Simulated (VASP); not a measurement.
# C (Graphite) with r2SCAN + rVV10: from relaxation to properties

How well does r2SCAN + rVV10 reproduce what experiment finds for C (Graphite)? The cell is relaxed first, and properties follow on it. The steps: relaxing cell and atoms (r2SCAN + rVV10), density, ELF and potential (r2SCAN + rVV10), bands along the symmetry lines (r2SCAN + rVV10), total and projected DOS (r2SCAN + rVV10) and vibrations at Γ (r2SCAN + rVV10). Left out of this account: 1 further run (core levels: core levels are not valid at this level). The start is a cell from a database of measured crystal structures.

Calculated with VASP 6.6.1; r2SCAN with rVV10; plane waves and PAW (C).

**Measured values to reproduce.**

For C, hexagonal graphite (graphite, literature value, 300 K), “Defect topology and annihilation by cooperative cascading movement of atoms in highly neutron irradiated graphite” (2020, arxiv:2002.05975) quotes earlier work: lattice constant a 2.462 Å [literature value quoted for comparison with calculation]; lattice constant c 6.707 Å [literature value quoted for comparison with calculation].

“Can buckling account for the features seen in graphite's Raman spectra?” (2005, arxiv:cond-mat/0510783) quotes from earlier work for C, hexagonal graphite (graphite, earlier literature report): Raman mode (low-frequency E2g mode, zone centre) 42 cm⁻¹ [literature value quoted in the introduction].

“The phonon dispersion of graphite by inelastic x-ray scattering” (2007, arxiv:0705.2418) quotes from earlier work for C, hexagonal graphite (earlier work): infrared mode (A2u mode at Gamma) 107.5 meV [literature value quoted in introductory discussion; measurement details not given]; infrared mode (E1u IR-active mode at Gamma) 196.9 meV [literature value quoted in introductory discussion; measurement details not given].

The database entry behind the starting cell differs from later determinations by our own check (0.1 to 0.3 % short, probably kX units), so it need not match the best structure at ambient conditions.

### 1. The starting structure

Before any relaxation, the start is as follows. Symmetry: P6_3/mmc, No. 194, hexagonal system. Conventional cell: a = 2.456 Å, b = 2.456 Å, c = 6.696 Å, α = 90.00°, β = 90.00°, γ = 120.00°. Nearest to C lie 3 C at 1.42 Å. Nearest to C lie 3 C at 1.42 Å.

### 2. Relaxing cell and atoms (r2SCAN + rVV10)

Properties are meant for the cell that this level of theory prefers, so cell and atoms are relaxed first (ISIF = 3) until forces and stress are small; EDIFFG sets the threshold. r2SCAN adds the kinetic-energy density, costs more than a GGA and is run with LASPH. LUSE_VDW switches on a nonlocal correlation term for dispersion.

The input, INCAR:

```
SYSTEM = C
PREC = Accurate
ENCUT = 520
EDIFF = 1E-06
NELM = 100
ISMEAR = 0
SIGMA = 0.05
LREAL = .FALSE.
ALGO = Normal
METAGGA = R2SCAN
LUSE_VDW = .TRUE.
IVDW_NL = 2
BPARAM = 11.95
CPARAM = 0.0093
LASPH = .TRUE.
NBANDS = 14
LORBIT = 11
LWAVE = .FALSE.
LCHARG = .FALSE.
KPAR = 4
IBRION = 2
NSW = 60
ISIF = 3
EDIFFG = -0.01
```

The input, POSCAR:

```
C
1.0
    2.4560000000      0.0000000000      0.0000000000
   -1.2280000000      2.1269583917      0.0000000000
    0.0000000000      0.0000000000      6.6960000000
C
4
Direct
    0.0000000000      0.0000000000      0.7500000000
    0.0000000000      0.0000000000      0.2500000000
    0.3333333333      0.6666666667      0.7500000000
    0.6666666667      0.3333333333      0.2500000000
```

The input, KPOINTS:

```
Automatic mesh
0
Gamma
10 10 4
0 0 0
```

The projector-augmented-wave data sets are C (PBE family, release 64).

Run with:

```bash
mpirun -np 4 vasp_std
```

The log of the run:

```text
[banner, memory and clock lines left out]
running    4 mpi-ranks, on    1 nodes
 distrk:  each k-point on    1 cores,    4 groups
 distr:  one band on    1 cores,    1 groups

 POSCAR found type information on POSCAR C
 POSCAR found :  1 types and       4 ions
|                                                                             |
|               ----> ADVICE to this user running VASP <----                  |
|                                                                             |
|     You have switched on vdW-DFT.                                           |
|     This routine was written and supplied by Jiri Klimes. We recommend      |
|     that you carefully read and cite the following publications:            |
|       J. Klimes, D.R. Bowler, A. Michelides                                 |
|          J. Phys.: Cond Matt. 22 022201 (2010)                              |
|       J. Klimes, D.R. Bowler, A. Michelides                                 |
|          Phys. Rev. B. 83, 195131 (2011)                                    |
|     and references therein.                                                 |
|                                                                             |

|                                                                             |
|               ----> ADVICE to this user running VASP <----                  |
|                                                                             |
|     You enforced a specific xc type in the INCAR file but a different       |
|     [... a line on the potential file left out ...]
|     I HOPE YOU KNOW WHAT YOU ARE DOING!                                     |
|                                                                             |

 LDA part: xc-table for (None), standard interpolation
 POSCAR, INCAR and KPOINTS ok, starting setup
 FFT: planning ... GRIDC
 FFT: planning ... GRID_SOFT
 FFT: planning ... GRID
 WAVECAR not read
 entering main loop
       N       E                     dE             d eps       ncg     rms          rms(c)
Total rVV10 correction in eV:      0.2383433    16.1851679
Total rVV10 correction in eV:      0.2383433    16.1851679
Total rVV10 correction in eV:      0.2383433    16.1851679
Total rVV10 correction in eV:      0.2383433    16.1851679
DAV:   1     0.325649534400E+02    0.32565E+02   -0.81836E+03  1176   0.108E+03
DAV:   2    -0.422678789527E+02   -0.74833E+02   -0.67609E+02  1604   0.208E+02
DAV:   3    -0.451534965005E+02   -0.28856E+01   -0.28680E+01  1518   0.399E+01
DAV:   4    -0.451806375809E+02   -0.27141E-01   -0.27125E-01  1476   0.453E+00
DAV:   5    -0.451811639580E+02   -0.52638E-03   -0.52618E-03  1530   0.599E-01    0.828E+00
Total rVV10 correction in eV:      0.2646392    16.1851674
Total rVV10 correction in eV:      0.2646392    16.1851674
Total rVV10 correction in eV:      0.2646392    16.1851674
Total rVV10 correction in eV:      0.2646392    16.1851674
DAV:   6    -0.398765409572E+02    0.53046E+01   -0.10811E+00  1296   0.738E+00    0.586E+00
Total rVV10 correction in eV:      0.3027701    16.1851674
Total rVV10 correction in eV:      0.3027701    16.1851674
Total rVV10 correction in eV:      0.3027701    16.1851674
Total rVV10 correction in eV:      0.3027701    16.1851674
DAV:   7    -0.394282978330E+02    0.44824E+00   -0.12168E+00  1332   0.751E+00    0.185E+00
Total rVV10 correction in eV:      0.3074615    16.1851674
Total rVV10 correction in eV:      0.3074615    16.1851674
Total rVV10 correction in eV:      0.3074615    16.1851674
Total rVV10 correction in eV:      0.3074615    16.1851674
DAV:   8    -0.394357196699E+02   -0.74218E-02   -0.39773E-02  1500   0.135E+00    0.671E-01
Total rVV10 correction in eV:      0.3113480    16.1851674
Total rVV10 correction in eV:      0.3113480    16.1851674
Total rVV10 correction in eV:      0.3113480    16.1851674
Total rVV10 correction in eV:      0.3113480    16.1851674
DAV:   9    -0.394374338760E+02   -0.17142E-02   -0.13084E-03  1344   0.325E-01    0.334E-02
Total rVV10 correction in eV:      0.3117456    16.1851674
Total rVV10 correction in eV:      0.3117456    16.1851674
Total rVV10 correction in eV:      0.3117456    16.1851674
Total rVV10 correction in eV:      0.3117456    16.1851674
DAV:  10    -0.394374660294E+02   -0.32153E-04   -0.25111E-05  1544   0.437E-02    0.277E-02
Total rVV10 correction in eV:      0.3119802    16.1851674
Total rVV10 correction in eV:      0.3119802    16.1851674
Total rVV10 correction in eV:      0.3119802    16.1851674
Total rVV10 correction in eV:      0.3119802    16.1851674
DAV:  11    -0.394374746729E+02   -0.86435E-05   -0.36471E-06  1356   0.178E-02    0.301E-03
Total rVV10 correction in eV:      0.3120179    16.1851674
Total rVV10 correction in eV:      0.3120179    16.1851674
Total rVV10 correction in eV:      0.3120179    16.1851674
Total rVV10 correction in eV:      0.3120179    16.1851674
DAV:  12    -0.394374750112E+02   -0.33837E-06   -0.19878E-07  1134   0.377E-03
Total rVV10 correction in eV:      0.3120160    16.1851674
Total rVV10 correction in eV:      0.3120160    16.1851674
Total rVV10 correction in eV:      0.3120160    16.1851674
Total rVV10 correction in eV:      0.3120160    16.1851674
Total rVV10 correction in eV:      0.3120182    16.1851674
Total rVV10 correction in eV:      0.3120182    16.1851674
Total rVV10 correction in eV:      0.3120182    16.1851674
Total rVV10 correction in eV:      0.3120182    16.1851674
   1 F= -.39437475E+02 E0= -.39437475E+02  d E =-.394375E+02
 curvature:   0.00 expect dE= 0.000E+00 dE for cont linesearch  0.000E+00
 trial: gam= 0.00000 g(F)=  0.849E-46 g(S)=  0.527E-03 ort = 0.000E+00 (trialstep = 0.100E+01)
 search vector abs. value=  0.527E-03
 bond charge predicted
       N       E                     dE             d eps       ncg     rms          rms(c)
Total rVV10 correction in eV:      0.3121558    16.1851674
Total rVV10 correction in eV:      0.3121558    16.1851674
Total rVV10 correction in eV:      0.3121558    16.1851674
Total rVV10 correction in eV:      0.3121558    16.1851674
DAV:   1    -0.394371568480E+02    0.31782E-03   -0.14151E-02  1242   0.107E+00    0.725E-02
Total rVV10 correction in eV:      0.3120789    16.1851673
Total rVV10 correction in eV:      0.3120789    16.1851673
Total rVV10 correction in eV:      0.3120789    16.1851673
Total rVV10 correction in eV:      0.3120789    16.1851673
DAV:   2    -0.394371593931E+02   -0.25451E-05   -0.31739E-04  1548   0.146E-01    0.551E-02
Total rVV10 correction in eV:      0.3119604    16.1851673
Total rVV10 correction in eV:      0.3119604    16.1851673
Total rVV10 correction in eV:      0.3119604    16.1851673
Total rVV10 correction in eV:      0.3119604    16.1851673
DAV:   3    -0.394371137664E+02    0.45627E-04   -0.67467E-05  1284   0.617E-02    0.857E-03
Total rVV10 correction in eV:      0.3119580    16.1851673
Total rVV10 correction in eV:      0.3119580    16.1851673
Total rVV10 correction in eV:      0.3119580    16.1851673
Total rVV10 correction in eV:      0.3119580    16.1851673
DAV:   4    -0.394371137977E+02   -0.31314E-07   -0.28839E-06  1510   0.120E-02
Total rVV10 correction in eV:      0.3119592    16.1851673
Total rVV10 correction in eV:      0.3119592    16.1851673
Total rVV10 correction in eV:      0.3119592    16.1851673
Total rVV10 correction in eV:      0.3119592    16.1851673
Total rVV10 correction in eV:      0.3119563    16.1851673
Total rVV10 correction in eV:      0.3119563    16.1851673
Total rVV10 correction in eV:      0.3119563    16.1851673
Total rVV10 correction in eV:      0.3119563    16.1851673
   2 F= -.39437114E+02 E0= -.39437114E+02  d E =0.361214E-03
 trial-energy change:    0.000361  1 .order    0.000349   -0.000527    0.001225
 step:   0.2921(harm=  0.3007)  dis= 0.00000  next Energy=   -39.437552 (dE=-0.766E-04)
 bond charge predicted
       N       E                     dE             d eps       ncg     rms          rms(c)
Total rVV10 correction in eV:      0.3118595    16.1851673
Total rVV10 correction in eV:      0.3118595    16.1851673
Total rVV10 correction in eV:      0.3118595    16.1851673
Total rVV10 correction in eV:      0.3118595    16.1851673
DAV:   1    -0.394375615434E+02   -0.44778E-03   -0.71096E-03  1242   0.756E-01    0.518E-02
Total rVV10 correction in eV:      0.3119096    16.1851674
Total rVV10 correction in eV:      0.3119096    16.1851674
Total rVV10 correction in eV:      0.3119096    16.1851674
Total rVV10 correction in eV:      0.3119096    16.1851674
DAV:   2    -0.394375673482E+02   -0.58048E-05   -0.15827E-04  1530   0.103E-01    0.393E-02
Total rVV10 correction in eV:      0.3119893    16.1851674
Total rVV10 correction in eV:      0.3119893    16.1851674
Total rVV10 correction in eV:      0.3119893    16.1851674
Total rVV10 correction in eV:      0.3119893    16.1851674
DAV:   3    -0.394375509404E+02    0.16408E-04   -0.33347E-05  1284   0.435E-02    0.597E-03
Total rVV10 correction in eV:      0.3119906    16.1851674
Total rVV10 correction in eV:      0.3119906    16.1851674
Total rVV10 correction in eV:      0.3119906    16.1851674
Total rVV10 correction in eV:      0.3119906    16.1851674
DAV:   4    -0.394375510598E+02   -0.11940E-06   -0.14143E-06  1404   0.840E-03
Total rVV10 correction in eV:      0.3119895    16.1851674
Total rVV10 correction in eV:      0.3119895    16.1851674
Total rVV10 correction in eV:      0.3119895    16.1851674
Total rVV10 correction in eV:      0.3119895    16.1851674
Total rVV10 correction in eV:      0.3119917    16.1851674
Total rVV10 correction in eV:      0.3119917    16.1851674
Total rVV10 correction in eV:      0.3119917    16.1851674
Total rVV10 correction in eV:      0.3119917    16.1851674
   3 F= -.39437551E+02 E0= -.39437551E+02  d E =-.760486E-04
 curvature:  -0.15 expect dE=-0.118E-05 dE for cont linesearch -0.244E-07
 trial: gam=-0.00272 g(F)=  0.413E-45 g(S)=  0.782E-05 ort = 0.925E-05 (trialstep = 0.858E+00)
 search vector abs. value=  0.778E-05
 reached required accuracy - stopping structural energy minimisation
```

Run time: 51 s. Hardware: 4 MPI ranks of Intel Xeon Platinum 8488C (Sapphire Rapids), shared host; peak memory 0.88 GiB.

Lines that name or quote the potential files are left out of all logs, and their timing lines are given in words.

From OUTCAR (step 2):

```text
ion  position               nearest neighbor table
   1  0.000  0.000  0.750-   3 1.42   3 1.42   3 1.42
   2  0.000  0.000  0.250-   4 1.42   4 1.42   4 1.42
   3  0.333  0.667  0.750-   1 1.42   1 1.42   1 1.42
   4  0.667  0.333  0.250-   2 1.42   2 1.42   2 1.42

  LATTYP: Found a hexagonal cell.
 ALAT       =     2.4560000000
 C/A-ratio  =     2.7263843648

 Subroutine GETGRP returns: Found 24 space group operations
 (whereof 12 operations were pure point group operations)

The static configuration has the point symmetry D_3d.
 The point group associated with its full space group is D_6h.

 Found     42 irreducible k-points:

   k-points           NKPTS =     42   k-points in BZ     NKDIM =     42   number of bands    NBANDS=     14

   dimension x,y,z NGX =    18 NGY =   18 NGZ =   50
   dimension x,y,z NGXF=    36 NGYF=   36 NGZF=  100

   ENCUT  =  520.0 eV  38.22 Ry    6.18 a.u.   4.57  4.57 12.45*2*pi/ulx,y,z

   NELECT =      16.0000    total number of electrons

 k-points in reciprocal lattice and weights: Automatic mesh
   0.00000000  0.00000000  0.00000000       0.003
   0.10000000 -0.00000000  0.00000000       0.015
   0.20000000 -0.00000000  0.00000000       0.015
   0.30000000  0.00000000  0.00000000       0.015
   0.40000000  0.00000000  0.00000000       0.015
   0.50000000  0.00000000  0.00000000       0.007
   0.10000000  0.10000000  0.00000000       0.015
   0.20000000  0.10000000  0.00000000       0.030
   0.30000000  0.10000000  0.00000000       0.030
[...]
0.40000000  0.20000000  0.50000000       0.015
   0.30000000  0.30000000  0.50000000       0.015

 average (electrostatic) potential at core
       1 -52.8739       2 -52.8739       3 -52.8344       4 -52.8344

 E-fermi :   4.3940

 k-point     1 :       0.0000    0.0000    0.0000
  band No.  band energies     occupation
    ...
      4      -2.3086      2.00000
      5       1.4940      2.00000
      6       1.4940      2.00000
      7       1.5137      2.00000
      8       1.5137      2.00000
      9       9.0333      0.00000
     10      13.4013      0.00000
     11      13.4013      0.00000
     12      13.4574      0.00000
     13      13.4574      0.00000
    ...

 k-point     2 :       0.1000   -0.0000    0.0000
  band No.  band energies     occupation
    ...
      4      -2.0202      2.00000
      5       0.4897      2.00000
      6       0.5317      2.00000
      7       0.9786      2.00000
      8       1.0119      2.00000
      9       9.3326      0.00000
     10      13.4720      0.00000
     11      13.5795      0.00000
     12      14.4591      0.00000
     13      14.5153      0.00000
    ...

 k-point     3 :       0.2000   -0.0000    0.0000
  band No.  band energies     occupation
    ...
      4      -1.8767      2.00000
      5      -1.7938      2.00000
      6      -1.1700      2.00000
      7      -0.1155      2.00000
      8      -0.0684      2.00000
      9      10.2320      0.00000
     10      13.2515      0.00000
     11      13.4971      0.00000
     12      13.7082      0.00000
     13      14.2588      0.00000
    ...

  Total        0.0006188      0.0006188     -0.0254528      0.0000000      0.0000000      0.0000000
  in kB        0.0283158      0.0283158     -1.1647426      0.0000000      0.0000000      0.0000000
  external PRESSURE =      -0.3693703 kB  Pullay stress =       0.0000000 kB

  energy-cutoff  :      520.00
  volume of cell :       35.01
      direct lattice vectors                 reciprocal lattice vectors
     2.457270774 -0.000000000  0.000000000     0.406955558  0.234955901 -0.000000000
    -1.228635387  2.128058914 -0.000000000     0.000000000  0.469911802 -0.000000000
     0.000000000  0.000000000  6.695457382     0.000000000  0.000000000  0.149354994

 POSITION                                       TOTAL-FORCE (eV/Angst)
 -----------------------------------------------------------------------------------
      0.00000      0.00000      5.02159        -0.000000     -0.000000      0.000000
      0.00000      0.00000      1.67386         0.000000      0.000000     -0.000000
     -0.00000      1.41871      5.02159        -0.000000     -0.000000     -0.000000
      1.22864      0.70935      1.67386        -0.000000      0.000000      0.000000
 -----------------------------------------------------------------------------------
    total drift:                               -0.000000      0.000000      0.000000

  FREE ENERGIE OF THE ION-ELECTRON SYSTEM (eV)
  ---------------------------------------------------
  free  energy   TOTEN  =       -39.4375510598 eV

  energy  without entropy=      -39.4375510598  energy(sigma->0) =      -39.43755106

 reached required accuracy - stopping structural energy minimisation

 total charge
# of ion       s       p       d       tot
------------------------------------------
    1        0.879   1.782   0.000   2.661
    2        0.879   1.782   0.000   2.661
    3        0.878   1.787   0.000   2.664
    4        0.878   1.787   0.000   2.664
--------------------------------------------------
tot          3.513   7.137   0.000  10.650

[... 3 further parts left out ...]
```

This mesh shows a gap, but another run on the same cell finds none, so it misses the points where the bands meet. The PAW data sets were made with PBE, which is usual practice but a small mismatch for other functionals. The run keeps the 24 symmetry operations of its start, so it cannot find a distortion of lower symmetry.

Little changed from the start: no atom moved by 0.005 Å and no cell edge by 0.1 %.

Numbers from this step:

```yaml
electrons: 16
bands: 14
irreducible_k_points: 42
symmetry_operations: 24
free_energy_toten: -39.44 eV
fermi_energy: 4.394 eV
pressure: -0.03694 GPa
scf_cycles_over_all_ionic_steps: 20
```

It ends with forces that vanish by symmetry and a pressure of -0.04 GPa. The volume lies +0.1 % from that of the database's start.

(Part 1 of 6 ends here.)

[Lines on the potential files, build, host, timing and source positions are cut from VASP's logs without a mark.]

[Logs are printed without paths, hosts, clocks, repeated set-up lines and the standing remarks that a program may print on its own settings, such as how far it seeks lower states.]

[Hosts, paths, dates, database ids (printed as entryN), source tags and the programs' standing remarks are cut or masked in the printed files.]

[A measured line is paired with the nearest computed mode of its activity, which favours agreement.]

[In band tables of VASP the shares of atoms and orbitals are scaled to a sum of 1 inside the atoms' spheres.]
